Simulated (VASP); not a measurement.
# The (0 0 1) face of CuRhO2: relaxation and electronic structure, part 4 of 4

How does the (0 0 1) face of CuRhO2 behave as a surface? The start is a cell from a database of measured crystal structures.

VASP 6.6.1, plane waves and PAW; the level of theory is named at each step.

So far. Step 3 (Surface relaxation): The run ended after 9 ionic steps, 0.053 eV below its first step, once the forces on the free atoms met EDIFFG = -0.03. Step 4 (Vacuum level and density of states): The vacuum level lies 4.88 eV above the Fermi level at the upper face; the two faces differ by 2.27 eV, the step that the slab's dipole of -0.103 e·Å makes.

The database entry behind the starting cell differs from later determinations by our own check (c about 0.4 % long), so it need not match the best structure at ambient conditions.

## 5. Tunnelling image, filled states within 0.5 eV

Level of this step: PBEsol, no spin polarisation; plane waves and PAW (O, Rh, Cu) (VASP).

A partial density over this window, at constant height above the top atom, is the Tersoff-Hamann picture of a tunnelling image.

INCAR

```
SYSTEM = CuRhO2
PREC = Normal
ENCUT = 400
EDIFF = 1E-05
NELM = 120
ISMEAR = 0
SIGMA = 0.05
LREAL = .FALSE.
ALGO = Fast
GGA = PS
NBANDS = 52
LWAVE = .FALSE.
LCHARG = .FALSE.
ISTART = 1
LPARD = .TRUE.
NBMOD = -3
EINT = -0.5 0
LSEPB = .FALSE.
LSEPK = .FALSE.
```

POSCAR

```
CuRhO2
1.0
    3.0750008155      0.0000000000      0.0000000000
   -1.5375004078      2.6630288230      0.0000000000
    0.0000000000      0.0000000000     24.5380238900
O Rh Cu
4 2 2
Direct
    0.0000000000      0.0000000000      0.3056480800
    0.6666666700      0.3333333300      0.3835287600
    0.6666666700      0.3333333300      0.5358099505
    0.3333333300      0.6666666700      0.6173415012
    0.3333333300      0.6666666700      0.3445884200
    0.0000000000      0.0000000000      0.5770098693
    0.6666666700      0.3333333300      0.4611762500
    0.3333333300      0.6666666700      0.6947583307
```

KPOINTS

```
Automatic mesh
0
Gamma
10 10 1
0 0 0
```

The projector-augmented-wave data sets are O, Rh and Cu (PBE family, release 64).

The WAVECAR or CHGCAR of an earlier step is read.

The run is started by

```
$ mpirun -np 2 vasp_std
```

Log:

```text
[banner, memory and clock lines left out]
running    2 mpi-ranks, on    1 nodes
 distrk:  each k-point on    2 cores,    1 groups
 distr:  one band on    1 cores,    2 groups

 POSCAR found type information on POSCAR O RhCu
 POSCAR found :  3 types and       8 ions
|                                                                             |
|               ----> ADVICE to this user running VASP <----                  |
|                                                                             |
|     You enforced a specific xc type in the INCAR file but a different       |
|     [... a line on the potential file left out ...]
|     I HOPE YOU KNOW WHAT YOU ARE DOING!                                     |
|                                                                             |

 LDA part: xc-table for (Slater+PW92), standard interpolation
 found WAVECAR, reading the header
 POSCAR, INCAR and KPOINTS ok, starting setup
 FFT: planning ... GRIDC
 FFT: planning ... GRID_SOFT
 FFT: planning ... GRID
 reading WAVECAR
 the WAVECAR file was read successfully
Calculating partial charge density.
NDMOD =  -3
Energy range w.r.t. Fermi energy from INCAR:   -0.500   0.000
Efermi =   -0.433
No KPOINTS given: use all of them.

*****************************************************
* Parameters from pardens
*****************************************************

NBMOD is set to  -3
Selected energy range (EINT)   -0.9331  -0.4331
Selected all k-points to calculate charge density.
k-point no.    1; bands inside the range    1
  32
k-point no.    2; bands inside the range    1
  32
k-point no.    3; bands inside the range    1
  32
k-point no.    4; bands inside the range    2
  32  33
k-point no.    5; bands inside the range    1
  32
k-point no.    6; bands inside the range    1
  32
k-point no.    7; bands inside the range    1
  32
k-point no.    8; bands inside the range    1
  32
k-point no.    9; bands inside the range    1
  32
k-point no.   10; bands inside the range    1
  32
k-point no.   11; bands inside the range    1
  32
k-point no.   12; bands inside the range    2
  31  32
k-point no.   13; bands inside the range    3
  30  31  32
k-point no.   14; bands inside the range    2
  30  31
Finished calculating partial charge density.
VASP will stop now.
```

Elapsed: 4.2 s, on 2 MPI ranks of AMD EPYC 7R43, shared host; 6 s of CPU time.

OUTCAR, selected parts (step 5):

```text
   NELECT =      64.0000    total number of electrons

[... 8 parts as in an earlier step ...]

[... 2 further parts left out ...]
```

Local density of states in the window along a and b. Constant height, 2.5 Å above the top atom.

Values in units of 1e-3 e/Å³, 12 rows by 16 columns, each cell a mean:
```
0.9 1.0 1.0 1.0 1.1 1.1 1.2 1.2 1.2 1.2 1.1 1.1 1.0 1.0 0.9 0.9
1.0 1.0 1.1 1.1 1.2 1.2 1.3 1.3 1.2 1.2 1.1 1.1 1.0 1.0 1.0 1.0
1.0 1.1 1.1 1.2 1.3 1.4 1.4 1.3 1.3 1.2 1.1 1.1 1.0 1.0 1.0 1.0
1.1 1.1 1.2 1.3 1.4 1.4 1.4 1.4 1.3 1.2 1.1 1.0 1.0 1.0 1.0 1.0
1.1 1.2 1.3 1.3 1.4 1.4 1.4 1.3 1.2 1.1 1.1 1.0 1.0 1.0 1.0 1.1
1.1 1.2 1.3 1.3 1.3 1.3 1.3 1.2 1.1 1.1 1.0 1.0 1.0 1.0 1.0 1.1
1.1 1.2 1.2 1.2 1.2 1.2 1.2 1.1 1.0 1.0 1.0 1.0 1.0 1.0 1.0 1.1
1.1 1.1 1.1 1.1 1.1 1.1 1.1 1.0 1.0 1.0 1.0 1.0 1.0 1.0 1.0 1.1
1.0 1.1 1.1 1.1 1.0 1.0 1.0 1.0 1.0 1.0 1.0 1.0 1.0 1.0 1.0 1.0
1.0 1.0 1.0 1.0 1.0 1.0 1.0 1.0 1.0 1.0 1.0 1.0 1.0 1.0 1.0 1.0
0.9 0.9 1.0 1.0 1.0 1.0 1.0 1.0 1.0 1.0 1.0 1.0 1.0 1.0 1.0 1.0
0.9 0.9 1.0 1.0 1.0 1.0 1.1 1.1 1.1 1.1 1.1 1.0 1.0 1.0 1.0 0.9
```
Columns: along a (fractional) from 0 to 0.969; rows upwards: along b (fractional) from 0 to 0.969.

Partial charge density in the ca plane at fractional y = 0.667, with atoms of O and Rh and Cu within 0.2 Å of it. It is the smooth field of the valence electrons, not physical close to the nuclei.

Ten steps, logarithmic in the rise over the least value, from '0' (0.00 Å⁻³) to '9' (0.63 Å⁻³), each cell a mean:
```
00000000000000000011112211110122100011243200
00000000000000000011111111111122200011243200
00000000000000000000134543100112100001222100
00000000000000000000257876310011100000112233
00000000000000000001479997420000000000015676
00000000000000000001479998520000000000025676
00000000000000000000257886310011000000012333
00000000000000000000135553100111100001222100
```
Columns run along c (16.0 Å, from fractional 0.00 to 0.65 of the cell), rows up along a (3.1 Å). Atoms in or near the plane, at fractional coordinates: O at (0.62, 0.33), Rh at (0.34, 0.33).

Shared out to the nearest atoms, the partial charge density has 51 % on Rh; its largest share on one atom is 37 % (Rh5), and it takes 5 of the 8 atoms to pass 80 %.

Between its 5th and 95th percentile the partial density varies by a factor of 1.4, which sets the contrast of the image.

## 6. Tunnelling image, empty states within 0.5 eV

A partial density over this window, at constant height above the top atom, is the Tersoff-Hamann picture of a tunnelling image.

INCAR, as its differences from that of step 5:

```diff
@@ -16,3 +16,3 @@
 NBMOD = -3
-EINT = -0.5 0
+EINT = 0 0.5
 LSEPB = .FALSE.
```

POSCAR is that of step 5.

KPOINTS is that of step 5.

The WAVECAR or CHGCAR of an earlier step is read.

The run is started by

```
$ mpirun -np 2 vasp_std
```

Log:

```text
 LDA part: xc-table for (Slater+PW92), standard interpolation
 found WAVECAR, reading the header
 POSCAR, INCAR and KPOINTS ok, starting setup
 FFT: planning ... GRIDC
 FFT: planning ... GRID_SOFT
 FFT: planning ... GRID
 reading WAVECAR
 the WAVECAR file was read successfully
Calculating partial charge density.
NDMOD =  -3
Energy range w.r.t. Fermi energy from INCAR:    0.000   0.500
Efermi =   -0.433
No KPOINTS given: use all of them.

NBMOD is set to  -3
Selected energy range (EINT)   -0.4331   0.0669
Selected all k-points to calculate charge density.
k-point no.    1; bands inside the range    1
  33
k-point no.    2; bands inside the range    1
  33
k-point no.    3; bands inside the range    1
  33
k-point no.    4; bands inside the range    0

k-point no.    5; bands inside the range    0

k-point no.    6; bands inside the range    0

k-point no.    7; bands inside the range    1
  33
k-point no.    8; bands inside the range    1
  33
k-point no.    9; bands inside the range    1
  33
k-point no.   10; bands inside the range    0

k-point no.   11; bands inside the range    1
  33
k-point no.   12; bands inside the range    0

k-point no.   13; bands inside the range    0

k-point no.   14; bands inside the range    1
  32
Finished calculating partial charge density.
VASP will stop now.

[... 3 parts as in an earlier step ...]
```

Wall time 4.6 s (2 MPI ranks); 6.4 s of CPU time.

OUTCAR, selected parts (step 6):

```text
   NELECT =      64.0000    total number of electrons

[... 8 parts as in an earlier step ...]

[... 2 further parts left out ...]
```

Local density of states in the window along a and b. Constant height, 2.5 Å above the top atom.

Ten even steps from '0' (0.75 × 1e-3 e/Å³) to '9' (1.24 × 1e-3 e/Å³), each cell a mean:
```
00001112233444444444333221100000
00011223344555555554433221100000
00112234455666666655443221100000
11223345567777777665443221100000
12234456778888887765443221100001
22344567889999987765433211100011
23445678899999887654432211101112
33456788999999876654322111001112
34556788999988766543221110011122
34566788888877654432211000011123
34556777877766544322110000011123
34556666666554432211000000011223
34455555555443322110000000011123
33444444443332211100000000011122
23333333332221110000000000011122
22222222222111100000000000011112
11122211111110000000000000011111
11111111111100000000000000001111
00000000000111111111111111100000
00000000011111111111111111100000
00000000111222222222222111100000
00000011122233333333322211100000
```
Columns: along a (fractional) from 0 to 0.969; rows upwards: along b (fractional) from 0 to 0.969.

Partial charge density in the ca plane at fractional y = 0.667, with atoms of O and Rh and Cu within 0.2 Å of it. It is the smooth field of the valence electrons, not physical close to the nuclei.

Ten steps, logarithmic in the rise over the least value, from '0' (0.00 Å⁻³) to '9' (0.20 Å⁻³), each cell a mean:
```
00000000000000000011011111100111000111323211
00000000000000000011111001100111000111323211
00000000000000000000023432100011000000122100
00000000000000000001356865420000000000012243
00000000000000000002699999741000000000024687
00000000000000000002699999741000000000025687
00000000000000000001466876520000000000012354
00000000000000000000123542200000000000122100
```
Columns run along c (16.0 Å, from fractional 0.00 to 0.65 of the cell), rows up along a (3.1 Å). Atoms in or near the plane, at fractional coordinates: O at (0.62, 0.33), Rh at (0.34, 0.33).

Shared out to the nearest atoms, the partial charge density has 41 % on Rh; its largest share on one atom is 30 % (Cu8), and it takes 4 of the 8 atoms to pass 80 %.

Between its 5th and 95th percentile the partial density varies by a factor of 1.5, which sets the contrast of the image.

## 7. Putting the energies together

This step: slab, PBEsol; plane waves and PAW (VASP 6.6.1).

No new run; the numbers come from the runs before.

Numbers from this step:

```
surface energy, as cut  : 1.699 J/m²
relaxation gain         : 0.1032 J/m²
surface energy, relaxed : 1.596 J/m²
```

The surface energy as cut is the slab's energy at the first step, less 8 times the bulk energy an atom (-6.3542 eV), over twice the area of 8.19 Å².

## 8. Summary of results

```
surface energy, relaxed   : 1.60 J/m²
surface energy, as cut    : 1.70 J/m²
work function of the slab : 4.88 eV
```

**Reading.** The work function is 4.88 eV at the upper face and 7.16 eV at the lower, which was held as cut. The surface costs 1.60 J/m²; for a metal this figure can move by about 0.1 J/m² with the k mesh. Relaxing the upper layers lowers the surface energy from 1.70 to 1.60 J/m². The value as cut is the mean over both faces, and the gain of the relaxation is booked to the faces that were free. The atom that ends on top (Cu) moved outwards by 0.01 Å. The two faces are unlike, so this surface energy mixes both and is that of neither alone. The slab ran without spin, so its metallic state may be an artefact. The cell in the plane was kept as given and was not relaxed here.

[Lines on the potential files, build, host, timing and source positions are cut from VASP's logs without a mark.]

[Logs are printed without paths, hosts, clocks, repeated set-up lines and the standing remarks that a program may print on its own settings, such as how far it seeks lower states.]

[Hosts, paths, dates, database ids (printed as entryN), source tags and the programs' standing remarks are cut or masked in the printed files.]

[In band tables of VASP the shares of atoms and orbitals are scaled to a sum of 1 inside the atoms' spheres.]

[Runs that stopped without an error message from VASP are left out.]
